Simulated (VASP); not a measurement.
A run of VASP 6.6.1 is set up as follows.

File INCAR:

```
PREC     = Accurate       # precision mode
ENCUT    = 520            # plane-wave cutoff, eV
EDIFF    = 1E-6           # SCF threshold, eV
ISMEAR   = -1             # smearing method
SIGMA    = 0.1            # smearing width, eV
LREAL    = F              # projectors in reciprocal space
LASPH    = T              # aspherical terms in the spheres
NELM     = 80             # most SCF steps
ALGO     = Normal         # electronic algorithm
ISIF     = 2              # what is computed and relaxed
LWAVE    = F              # write WAVECAR
LCHARG   = T              # write CHGCAR
GGA      = PS             # functional
LELF     = T              # ELF
LVHAR    = T            
NBANDS   = 30             # bands
```

File KPOINTS:

```
regular mesh
0
Gamma
  5 5 5
```

The input POSCAR:

```
AgAu3
1.0
    4.0779343040      0.0000000000      0.0000000000
    0.0000000000      4.0779343040      0.0000000000
    0.0000000000      0.0000000000      4.0779343040
Ag Au
1 3
Direct
    0.5000000000      0.5000000000      0.5000000000
    0.5000000000      0.0000000000      0.0000000000
    0.0000000000      0.5000000000      0.0000000000
    0.0000000000      0.0000000000      0.5000000000
```

Potentials or basis: VASP PAW PBE potentials, release 64 (Ag, Au).

Command:

```console
$ cat potpaw_PBE.64/Ag/POTCAR potpaw_PBE.64/Au/POTCAR > POTCAR
$ mpirun -np 1 vasp_std > vasp.out
```

Question: What does it give for the band gap on the k mesh?

Answer: None (metal or under the smearing width).

Question: Predict the pressure.

Answer: -0.3 GPa.

Caveat: the PAW data sets were made with another functional, which shifts forces and pressure a little. The run has no spin-orbit coupling, so splittings on Au are missing.

The PBEsol single point behind this (4 atoms in its input) needed 18 s of wall time on one MPI rank of Intel Xeon 6975P-C. The host was shared with other jobs.
